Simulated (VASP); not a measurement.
# Hf8AgO16 (a cell with a defect) in VASP: settings compared

The runs below take Hf8AgO16 (a cell with a defect) through single point, with LDA, PBE, r2SCAN.

Everything below comes from runs of VASP 6.6.1. Logs are shortened: lines on timing, memory, paths and dates and some standing lists are left out, and cuts for length are marked.

## Step 1: The cell of the first run

The cell holds a defect, 25 atoms: a = 7.471 Å, b = 6.784 Å, c = 7.336 Å, α = 63.75°, β = 65.72°, γ = 61.72°.

## Step 2: Single point, LDA

Contents of INCAR:

```
SYSTEM = Hf8AgO16
PREC     = Accurate       ! precision mode
ENCUT    = 520            ! plane-wave cutoff, eV
EDIFF    = 1E-6           ! SCF threshold, eV
ISMEAR   = -1             ! smearing method
SIGMA    = 0.01           ! smearing width, eV
LREAL    = .False.        ! projectors in reciprocal space
LASPH    = .True.         ! aspherical terms in the spheres
NELM     = 120            ! most SCF steps
ALGO     = Normal         ! electronic algorithm
ISIF     = 2              ! what is computed and relaxed
LWAVE    = .False.        ! write WAVECAR
LCHARG   = .False.        ! write CHGCAR
NBANDS   = 112            ! bands
NELECT   = 186.0        
GGA_COMPAT= .False.
```

Contents of KPOINTS:

```
Automatic mesh
0
Gamma
  1 1 1
  0.25 0.25 0.25
```

Contents of POSCAR:

```
Hf8AgO16
1.0
   -0.8929106200      5.2124939800      5.2775973300
    4.2687115500      0.0000000000      5.2725637200
    5.1616221700      5.2124939800     -0.0050336100
Hf O Ag
8 16 1
Direct
    0.4514132100      0.2706845900      0.0007029300
    0.9216574800      0.7612230900      0.5353612700
    0.0155952100      0.7787134700      0.9468505700
    0.5225066600      0.2747565500      0.4389509200
    0.0552733000      0.2296063600      0.4928341200
    0.5847240700      0.7385326900      0.9583447100
    0.4908065100      0.7215576800      0.5469668500
    0.9845281300      0.2253453700      0.0545426000
    0.1358193100      0.8427489300      0.6055711500
    0.6406405200      0.3499513100      0.0973834500
    0.1105545600      0.4132881600      0.1371368200
    0.5996123700      0.9215502000      0.6315769900
    0.3707025400      0.6575550200      0.8880975900
    0.8658192400      0.1506216700      0.3960969700
    0.3960246300      0.0868358400      0.3563427800
    0.9070081100      0.5786814900      0.8622289200
    0.3166499000      0.0494009200      0.0072528000
    0.7977284900      0.5218074500      0.5648489600
    0.0502215600      0.1129339500      0.8096566600
    0.5887393600      0.6156644300      0.2852052600
    0.1900599900      0.4510800400      0.4856225800
    0.7088269300      0.9781100100      0.9290865300
    0.4560478900      0.3874512500      0.6840335400
    0.9173282900      0.8845077800      0.2086808700
    0.2528213800      0.7507607300      0.2463984100
```

Potentials or basis: VASP PAW LDA potentials, release 64 (Hf_pv, O, Ag).

Run with:

```
$ cat potpaw_LDA.64/Hf_pv/POTCAR potpaw_LDA.64/O/POTCAR potpaw_LDA.64/Ag/POTCAR > POTCAR
$ mpirun -np 1 vasp_std > vasp.out
```

OUTCAR:

```text
SYSTEM = Hf8AgO16
   PREC = Accurate
   ENCUT = 520
   EDIFF = 1E-6
   ISMEAR = -1
   LREAL = .False.
   LASPH = .True.
   NELM = 120
   ISIF = 2
   NELECT = 186.0

 ion  position               nearest neighbor table
   1  0.451  0.271  0.001-  23 2.09  22 2.09  17 2.14  10 2.16  11 2.20  13 2.22  15 2.29   6 3.38
                             7 3.40   3 3.44   4 3.48   8 3.49   5 3.60   6 3.61
   2  0.922  0.761  0.535-  12 2.07  18 2.12  16 2.14  21 2.16  24 2.17   9 2.21  14 2.26  25 2.50
                             6 3.08   7 3.32   4 3.35   5 3.38   3 3.43   8 3.58   5 3.61
   3  0.016  0.779  0.947-  22 2.06  24 2.07  19 2.13  11 2.16   9 2.20  16 2.26  13 2.28  25 3.24
                             6 3.32   8 3.34   5 3.40   2 3.43   1 3.44   7 3.54   8 3.58
   4  0.523  0.275  0.439-  23 2.05  12 2.11  21 2.14  10 2.19  14 2.22  15 2.28  20 2.28  25 2.94
                             7 3.34   2 3.35   8 3.42   1 3.48   5 3.49   6 3.57   7 3.58
   5  0.055  0.230  0.493-  19 2.09  18 2.09  21 2.14  14 2.16  15 2.20   9 2.22  11 2.29   2 3.38
                             3 3.40   7 3.44   8 3.48   4 3.49   1 3.60   2 3.61
   6  0.585  0.739  0.958-  16 2.07  22 2.12  12 2.14  17 2.16  20 2.17  13 2.21  10 2.26  25 2.50
                             2 3.08   3 3.32   8 3.35   1 3.38   7 3.43   4 3.57   1 3.61
   7  0.491  0.722  0.547-  18 2.06  20 2.07  23 2.13  15 2.16  13 2.19  12 2.26   9 2.28  25 3.25
                             2 3.32   4 3.34   1 3.40   6 3.43   5 3.44   3 3.54   4 3.58
   8  0.985  0.225  0.055-  19 2.04  16 2.11  17 2.13  14 2.19  10 2.22  11 2.27  24 2.28  25 2.93
                             3 3.34   6 3.35   4 3.42   5 3.48   1 3.49   2 3.58   3 3.58
   9  0.136  0.843  0.606-   3 2.20   2 2.21   5 2.22   7 2.28  25 2.67
  10  0.641  0.350  0.097-   1 2.16   4 2.19   8 2.22   6 2.26
  11  0.111  0.413  0.137-   3 2.16   1 2.20   8 2.27   5 2.29
  12  0.600  0.922  0.632-   2 2.07   4 2.11   6 2.14   7 2.26
  13  0.371  0.658  0.888-   7 2.19   6 2.21   1 2.22   3 2.28  25 2.67
  14  0.866  0.151  0.396-   5 2.16   8 2.19   4 2.22   2 2.26
  15  0.396  0.087  0.356-   7 2.16   5 2.20   4 2.28   1 2.29
  16  0.907  0.579  0.862-   6 2.07   8 2.11   2 2.14   3 2.26
  17  0.317  0.049  0.007-  25 2.12   8 2.13   1 2.14   6 2.16
  18  0.798  0.522  0.565-   7 2.06   5 2.09   2 2.12
  19  0.050  0.113  0.810-   8 2.04   5 2.09   3 2.13
  20  0.589  0.616  0.285-   7 2.07   6 2.17   4 2.28  25 2.32
  21  0.190  0.451  0.486-  25 2.12   4 2.14   5 2.14   2 2.16
  22  0.709  0.978  0.929-   3 2.06   1 2.09   6 2.12
  23  0.456  0.387  0.684-   4 2.05   1 2.09   7 2.13
  24  0.917  0.885  0.209-   3 2.07   2 2.17   8 2.28  25 2.32
  25  0.253  0.751  0.246-  17 2.12  21 2.12  24 2.32  20 2.32   6 2.50   2 2.50  13 2.67   9 2.67
                             8 2.93   4 2.94   3 3.24   7 3.25

  LATTYP: Found a base centered monoclinic cell.
 ALAT       =    10.3232492488
 B/A-ratio  =     1.0098552993
 C/A-ratio  =     0.6571515129
 COS(beta)  =    -0.6284796796

  Lattice vectors:

 A1 = (  -5.1616221700,   5.2124939800,   0.0050336100)
 A2 = (  -5.1616221700,  -5.2124939800,   0.0050336100)
 A3 = (   4.2687115500,   0.0000000000,   5.2725637200)

Analysis of symmetry for initial positions (statically):
=====================================================================
 Subroutine PRICEL returns:
 Original cell was already a primitive cell.

 Routine SETGRP: Setting up the symmetry group for a
 base centered monoclinic supercell.

 Subroutine GETGRP returns: Found  1 space group operations
 (whereof  1 operations were pure point group operations)
 out of a pool of  4 trial point group operations.

The static configuration has the point symmetry C_1 .

Analysis of symmetry for dynamics (positions and initial velocities):
=====================================================================
 Subroutine PRICEL returns:
 Original cell was already a primitive cell.

 Routine SETGRP: Setting up the symmetry group for a
 base centered monoclinic supercell.

[... 43 lines left out ...]
   IALGO  =     38    algorithm
   IMIX   =      4    mixing-type and parameters
     AMIX     =   0.40;   BMIX     =  1.00
     AMIX_MAG =   1.60;   BMIX_MAG =  1.00
  volume/ion in A,a.u.               =      11.36        76.64
  Fermi-wavevector in a.u.,A,eV,Ry     =   1.421795  2.686803 27.504196  2.021501
  Thomas-Fermi vector in A             =   2.542567
   LORBIT       =      0    0 simple, 1 ext, 2 COOP (PROOUT), +10 PAW based schemes
   GGA     = CA    functional components
   LHFCALC =     F    Hartree Fock is set to
   AEXX    =    0.0000 exact exchange contribution
   IVDW    =     0    specifies the selected vdW correction
   LEPSILON=     F    determine dielectric tensor
   LRPA    =     F    only Hartree local field effects (RPA)
 non-spin polarized calculation
  energy-cutoff  :      520.00
  volume of cell :      283.94
 maximum number of plane-waves:      7636
 NGX is ok and might be reduce to    56
   NGX = 27   NGY = 25   NGZ = 27

 number of electron     186.0000006 magnetization

 Free energy of the ion-electron system (eV)
  ---------------------------------------------------
  ext. energy  EPLUGINS =         0.00000000
  ---------------------------------------------------
  free energy    TOTEN  =      -269.72269625 eV

  energy without entropy =     -269.72269625  energy(sigma->0) =     -269.72269625

 E-fermi :   4.7416     XC(G=0): -12.1497

 val. band max:        4.3952720011   @ k =   0.2500   0.2500   0.2500
 cond. band min:       7.3637530840   @ k =  -0.0000  -0.2500  -0.0000
 fundamental gap:      2.9684810830
 Fermi energy:         4.7415974509

 k-point     1 :       0.2500    0.2500    0.2500
  band No.  band energies     occupation
      1     -26.3536      2.00000
      2     -26.1133      2.00000
      3     -26.0011      2.00000
      4     -25.9526      2.00000
      5     -25.9123      2.00000
      6     -25.9033      2.00000
[... 97 lines left out ...]
    104       8.8246      0.00000
    105       8.9617      0.00000

 k-point     2 :      -0.0000   -0.2500   -0.0000
  band No.  band energies     occupation
      1     -26.3451      2.00000
      2     -26.0962      2.00000
      3     -26.0027      2.00000
      4     -25.9745      2.00000
      5     -25.9338      2.00000
      6     -25.9089      2.00000
[... 97 lines left out ...]
    104       8.8620      0.00000
    105       8.9032      0.00000
 [bands above 105 left out]

------------------------ aborting loop because EDIFF is reached ----------------------------------------

  FORCE on cell =-STRESS in cart. coord.  units (eV):
  Direction    XX          YY          ZZ          XY          YZ          ZX
  --------------------------------------------------------------------------------------
  -------------------------------------------------------------------------------------
  Total      -27.4303245    -24.2711096    -28.2103665     -3.1277828      1.2434489     -8.4336982
  in kB     -154.7801148   -136.9537252   -159.1816302    -17.6490288      7.0163649    -47.5885284
  external PRESSURE =    -150.3051567 kB  Pullay stress =       0.0000000 kB

 VOLUME and BASIS-vectors are now :
 -----------------------------------------------------------------------------
  energy-cutoff  :      520.00
  volume of cell :      283.94
      direct lattice vectors                 reciprocal lattice vectors
    -0.892910620  5.212493980  5.277597330    -0.096792351  0.095923372  0.078363895
     4.268711550  0.000000000  5.272563720     0.096977163 -0.095923372  0.111147536
     5.161622170  5.212493980 -0.005033610     0.096792351  0.095923372 -0.078363895

 POSITION                                       TOTAL-FORCE (eV/Angst)
 -----------------------------------------------------------------------------------
      0.75603      2.35665      3.80958        -0.088426     -0.208157     -0.026992
      5.18982      7.59470      8.87504        -0.151744     -0.124712     -0.092694
      8.19746      5.01674      4.18336         0.048474     -0.132571      0.099098
      2.97200      5.01159      4.20404         0.033761      0.069326      0.107313
      3.47459      2.85701      1.49984         0.073388      0.214183      0.006317
      7.57709      8.04324      6.97507         0.160462      0.171563      0.134094
[... 17 lines left out ...]
      4.03375      5.86932      9.50386        -0.193212      0.318699      0.306940
      4.25085      2.60218      5.29148        -0.000239      0.015328     -0.007622
 -----------------------------------------------------------------------------------
    total drift:                               -0.000984      0.000372      0.000505

  FREE ENERGIE OF THE ION-ELECTRON SYSTEM (eV)
  ---------------------------------------------------
  free  energy   TOTEN  =      -269.7226962480 eV

  energy  without entropy=     -269.7226962480  energy(sigma->0) =     -269.72269625
```

It took 3.1 min on 1 thread of Intel Xeon 8481C, shared host; peak memory 0.33 GiB.

What came out:

```
Free energy   : -269.7227 eV
Largest force : 0.485 eV/Å
```

Forces in eV/Å, atoms in the order of the input:
```
Hf  -0.088 -0.208 -0.027
Hf  -0.152 -0.125 -0.093
Hf   0.048 -0.133  0.099
Hf   0.034  0.069  0.107
Hf   0.073  0.214  0.006
Hf   0.160  0.172  0.134
Hf  -0.069  0.095 -0.110
Hf  -0.002 -0.107 -0.104
O    0.105 -0.070  0.017
O    0.125  0.072 -0.059
O   -0.199 -0.026  0.029
O   -0.247  0.129  0.047
O   -0.108  0.064 -0.019
O   -0.137 -0.066  0.049
O    0.200  0.040 -0.021
O    0.237 -0.142 -0.059
O    0.106  0.280 -0.165
O    0.049 -0.013  0.274
O    0.063 -0.128 -0.143
O    0.204 -0.317 -0.305
O   -0.100 -0.270  0.166
O   -0.038 -0.001 -0.274
O   -0.070  0.136  0.148
O   -0.193  0.319  0.307
Ag   0.000  0.015 -0.008
```

Caveat: the k points lie up to 0.55 Å⁻¹ apart; the cell carries a net charge on a neutralising background, which shifts energy and pressure; the cell is charged against a uniform background, so pressure and absolute levels hang on convention; spin-orbit coupling is left out, which moves the levels of the heavy elements.

## Step 3: Single point, PBE

Contents of INCAR:

```
PREC = Accurate
ENCUT = 520
EDIFF = 1E-6
ISMEAR = -1
SIGMA = 0.01
LREAL = False
LASPH = True
NELM = 120
ALGO = Normal
ISIF = 2
LWAVE = False
LCHARG = False
GGA = PE
NBANDS = 112
NELECT = 186.0
GGA_COMPAT = False
```

KPOINTS is that of step 2.

Contents of POSCAR:

```
Hf8AgO16
1.0
   -0.8929106200      5.2124939800      5.2775973300
    4.2687115500      0.0000000000      5.2725637200
    5.1616221700      5.2124939800     -0.0050336100
Hf O Ag
8 16 1
Direct
    0.4514132188      0.2706845125      0.0007029868
    0.9216573618      0.7612231130      0.5353612994
    0.0155952560      0.7787135088      0.9468505558
    0.5225067506      0.2747565231      0.4389508586
    0.0552733366      0.2296063899      0.4928341550
    0.5847241015      0.7385326728      0.9583447309
    0.4908065378      0.7215576986      0.5469667470
    0.9845281184      0.2253453235      0.0545426260
    0.1358192977      0.8427489703      0.6055711029
    0.6406405658      0.3499512475      0.0973835000
    0.1105545569      0.4132881033      0.1371368563
    0.5996123366      0.9215502939      0.6315769990
    0.3707024888      0.6575550446      0.8880976221
    0.8658193008      0.1506216348      0.3960969767
    0.3960246760      0.0868357297      0.3563428116
    0.9070080459      0.5786814621      0.8622289135
    0.3166499808      0.0494009040      0.0072527434
    0.7977285645      0.5218074609      0.5648489324
    0.0502215324      0.1129339544      0.8096566789
    0.5887393874      0.6156644784      0.2852052190
    0.1900599911      0.4510800550      0.4856225158
    0.7088269437      0.9781100329      0.9290865067
    0.4560479298      0.3874511396      0.6840335788
    0.9173283489      0.8845078070      0.2086808173
    0.2528213305      0.7507607883      0.2463984307
```

Potentials or basis: VASP PAW PBE potentials, release 64 (Hf_pv, O, Ag).

Run with:

```
$ cat potpaw_PBE.64/Hf_pv/POTCAR potpaw_PBE.64/O/POTCAR potpaw_PBE.64/Ag/POTCAR > POTCAR
$ mpirun -np 1 vasp_std > vasp.out
```

Run time: 3 min. Hardware: 1 thread of Intel Xeon 8481C, shared host; peak memory 0.4 GiB.

The run converged. Its results:

- Free energy: -247.0467 eV
- Largest force: 0.214 eV/Å

Forces on the atoms (eV/Å):
```
Hf  -0.059 -0.102  0.011
Hf  -0.106 -0.089 -0.071
Hf   0.009 -0.024  0.051
Hf   0.010  0.066  0.082
Hf   0.043  0.109 -0.032
Hf   0.115  0.138  0.116
Hf  -0.030 -0.014 -0.061
Hf   0.024 -0.105 -0.080
O    0.002 -0.034  0.006
O    0.003  0.051 -0.073
O   -0.052 -0.002  0.008
O   -0.084  0.042  0.002
O   -0.006  0.027 -0.008
O   -0.016 -0.043  0.063
O    0.053  0.017  0.000
O    0.074 -0.055 -0.013
O    0.053  0.086  0.024
O    0.048  0.043  0.100
O    0.027 -0.125 -0.013
O    0.066 -0.141 -0.057
O   -0.050 -0.076 -0.018
O   -0.036 -0.059 -0.102
O   -0.035  0.132  0.017
O   -0.054  0.139  0.059
Ag   0.000  0.020 -0.008
```

Levels at points of the mesh, in eV from the Fermi level:
| k point | band 90 | band 91 | band 92 | band 93 | band 94 | band 95 | band 96 | band 97 |
| --- | --- | --- | --- | --- | --- | --- | --- | --- |
| (0.25, 0.25, 0.25) | -1.78 | -1.63 | -1.50 | -0.27 | 2.88 | 2.93 | 3.24 | 3.40 |

Caveat: the k points lie up to 0.55 Å⁻¹ apart; the cell carries a net charge on a neutralising background, which shifts energy and pressure; the cell is charged against a uniform background, so pressure and absolute levels hang on convention; spin-orbit coupling is left out, which moves the levels of the heavy elements.

## Step 4: Single point, r2SCAN

Contents of POSCAR:

```
Hf8AgO16
1.0
   -0.8929106200      5.2124939800      5.2775973300
    4.2687115500      0.0000000000      5.2725637200
    5.1616221700      5.2124939800     -0.0050336100
Hf O Ag
8 16 1
Direct
    0.4514132100      0.2706845900      0.0007029300
    0.9216574800      0.7612230900      0.5353612700
    0.0155952100      0.7787134700      0.9468505700
    0.5225066600      0.2747565500      0.4389509200
    0.0552733000      0.2296063600      0.4928341200
    0.5847240700      0.7385326900      0.9583447100
    0.4908065100      0.7215576800      0.5469668500
    0.9845281300      0.2253453700      0.0545426000
    0.1358193100      0.8427489300      0.6055711500
    0.6406405200      0.3499513100      0.0973834500
    0.1105545600      0.4132881600      0.1371368200
    0.5996123700      0.9215502000      0.6315769900
    0.3707025400      0.6575550200      0.8880975900
    0.8658192400      0.1506216700      0.3960969700
    0.3960246300      0.0868358400      0.3563427800
    0.9070081100      0.5786814900      0.8622289200
    0.3166499000      0.0494009200      0.0072528000
    0.7977284900      0.5218074500      0.5648489600
    0.0502215600      0.1129339500      0.8096566600
    0.5887393600      0.6156644300      0.2852052600
    0.1900599900      0.4510800400      0.4856225800
    0.7088269300      0.9781100100      0.9290865300
    0.4560478900      0.3874512500      0.6840335400
    0.9173282900      0.8845077800      0.2086808700
    0.2528213800      0.7507607300      0.2463984100
```

Contents of INCAR.step1:

```
PREC     = Accurate       # precision mode
ENCUT    = 580            # plane-wave cutoff, eV
ISMEAR   = -1             # smearing method
SIGMA    = 0.01           # smearing width, eV
LREAL    = False          # projectors in reciprocal space
LASPH    = True           # aspherical terms in the spheres
NELM     = 120            # most SCF steps
NELECT   = 186.0        
NBANDS   = 112            # bands
GGA      = PE             # functional
ALGO     = Normal         # electronic algorithm
EDIFF    = 1E-5           # SCF threshold, eV
LWAVE    = True           # write WAVECAR
LCHARG   = False          # write CHGCAR
GGA_COMPAT= False
```

Contents of INCAR.step2:

```
PREC     = Accurate       # precision mode
ENCUT    = 580            # plane-wave cutoff, eV
EDIFF    = 1E-6           # SCF threshold, eV
ISMEAR   = -1             # smearing method
SIGMA    = 0.01           # smearing width, eV
LREAL    = False          # projectors in reciprocal space
LASPH    = True           # aspherical terms in the spheres
NELM     = 120            # most SCF steps
ALGO     = Normal         # electronic algorithm
ISIF     = 2              # what is computed and relaxed
LWAVE    = False          # write WAVECAR
LCHARG   = True           # write CHGCAR
METAGGA  = R2SCAN         # meta-GGA
LMIXTAU  = True         
LELF     = True           # ELF
LVHAR    = True         
NELECT   = 186.0        
NBANDS   = 112            # bands
ISTART   = 1            
GGA_COMPAT= False
```

KPOINTS is that of step 3.

Run with:

```
$ cat potpaw_PBE.64/Hf_pv/POTCAR potpaw_PBE.64/O/POTCAR potpaw_PBE.64/Ag/POTCAR > POTCAR
$ cp INCAR.step1 INCAR
$ mpirun -np 1 vasp_std > vasp.out
$ cp INCAR.step2 INCAR
$ mpirun -np 1 vasp_std > vasp.out
```

It took 11 min on 1 thread of Intel Xeon 8481C, shared host; peak memory 0.51 GiB.

Results (log left out):

```yaml
Free_energy: -571.8529 eV
Largest_force: 0.363 eV/Å
```

Forces in eV/Å, atoms in the order of the input:
```
Hf  -0.190 -0.160 -0.053
Hf  -0.215 -0.089 -0.118
Hf   0.116 -0.094  0.109
Hf   0.112  0.164  0.063
Hf   0.173  0.167  0.031
Hf   0.226  0.138  0.163
Hf  -0.138  0.054 -0.121
Hf  -0.078 -0.204 -0.059
O    0.039 -0.061  0.004
O    0.076  0.051 -0.065
O   -0.092 -0.014  0.036
O   -0.190  0.157  0.039
O   -0.043  0.055 -0.005
O   -0.089 -0.044  0.054
O    0.092  0.028 -0.028
O    0.178 -0.171 -0.052
O    0.124  0.149  0.006
O    0.088  0.011  0.211
O    0.057 -0.129 -0.120
O    0.160 -0.271 -0.182
O   -0.118 -0.139 -0.002
O   -0.076 -0.026 -0.212
O   -0.064  0.138  0.124
O   -0.148  0.270  0.183
Ag   0.000  0.021 -0.009
```

Levels at points of the mesh, in eV from the Fermi level:
```csv
k point,band 90,band 91,band 92,band 93,band 94,band 95,band 96,band 97
"(0.25, 0.25, 0.25)",-1.92,-1.75,-1.62,-0.29,3.23,3.30,3.61,3.76
```

Caveat: the k points lie up to 0.55 Å⁻¹ apart; the cell carries a net charge on a neutralising background, which shifts energy and pressure; the cell is charged against a uniform background, so pressure and absolute levels hang on convention; the PAW data sets were made with another functional, which shifts forces and pressure a little; spin-orbit coupling is left out, which moves the levels of the heavy elements.
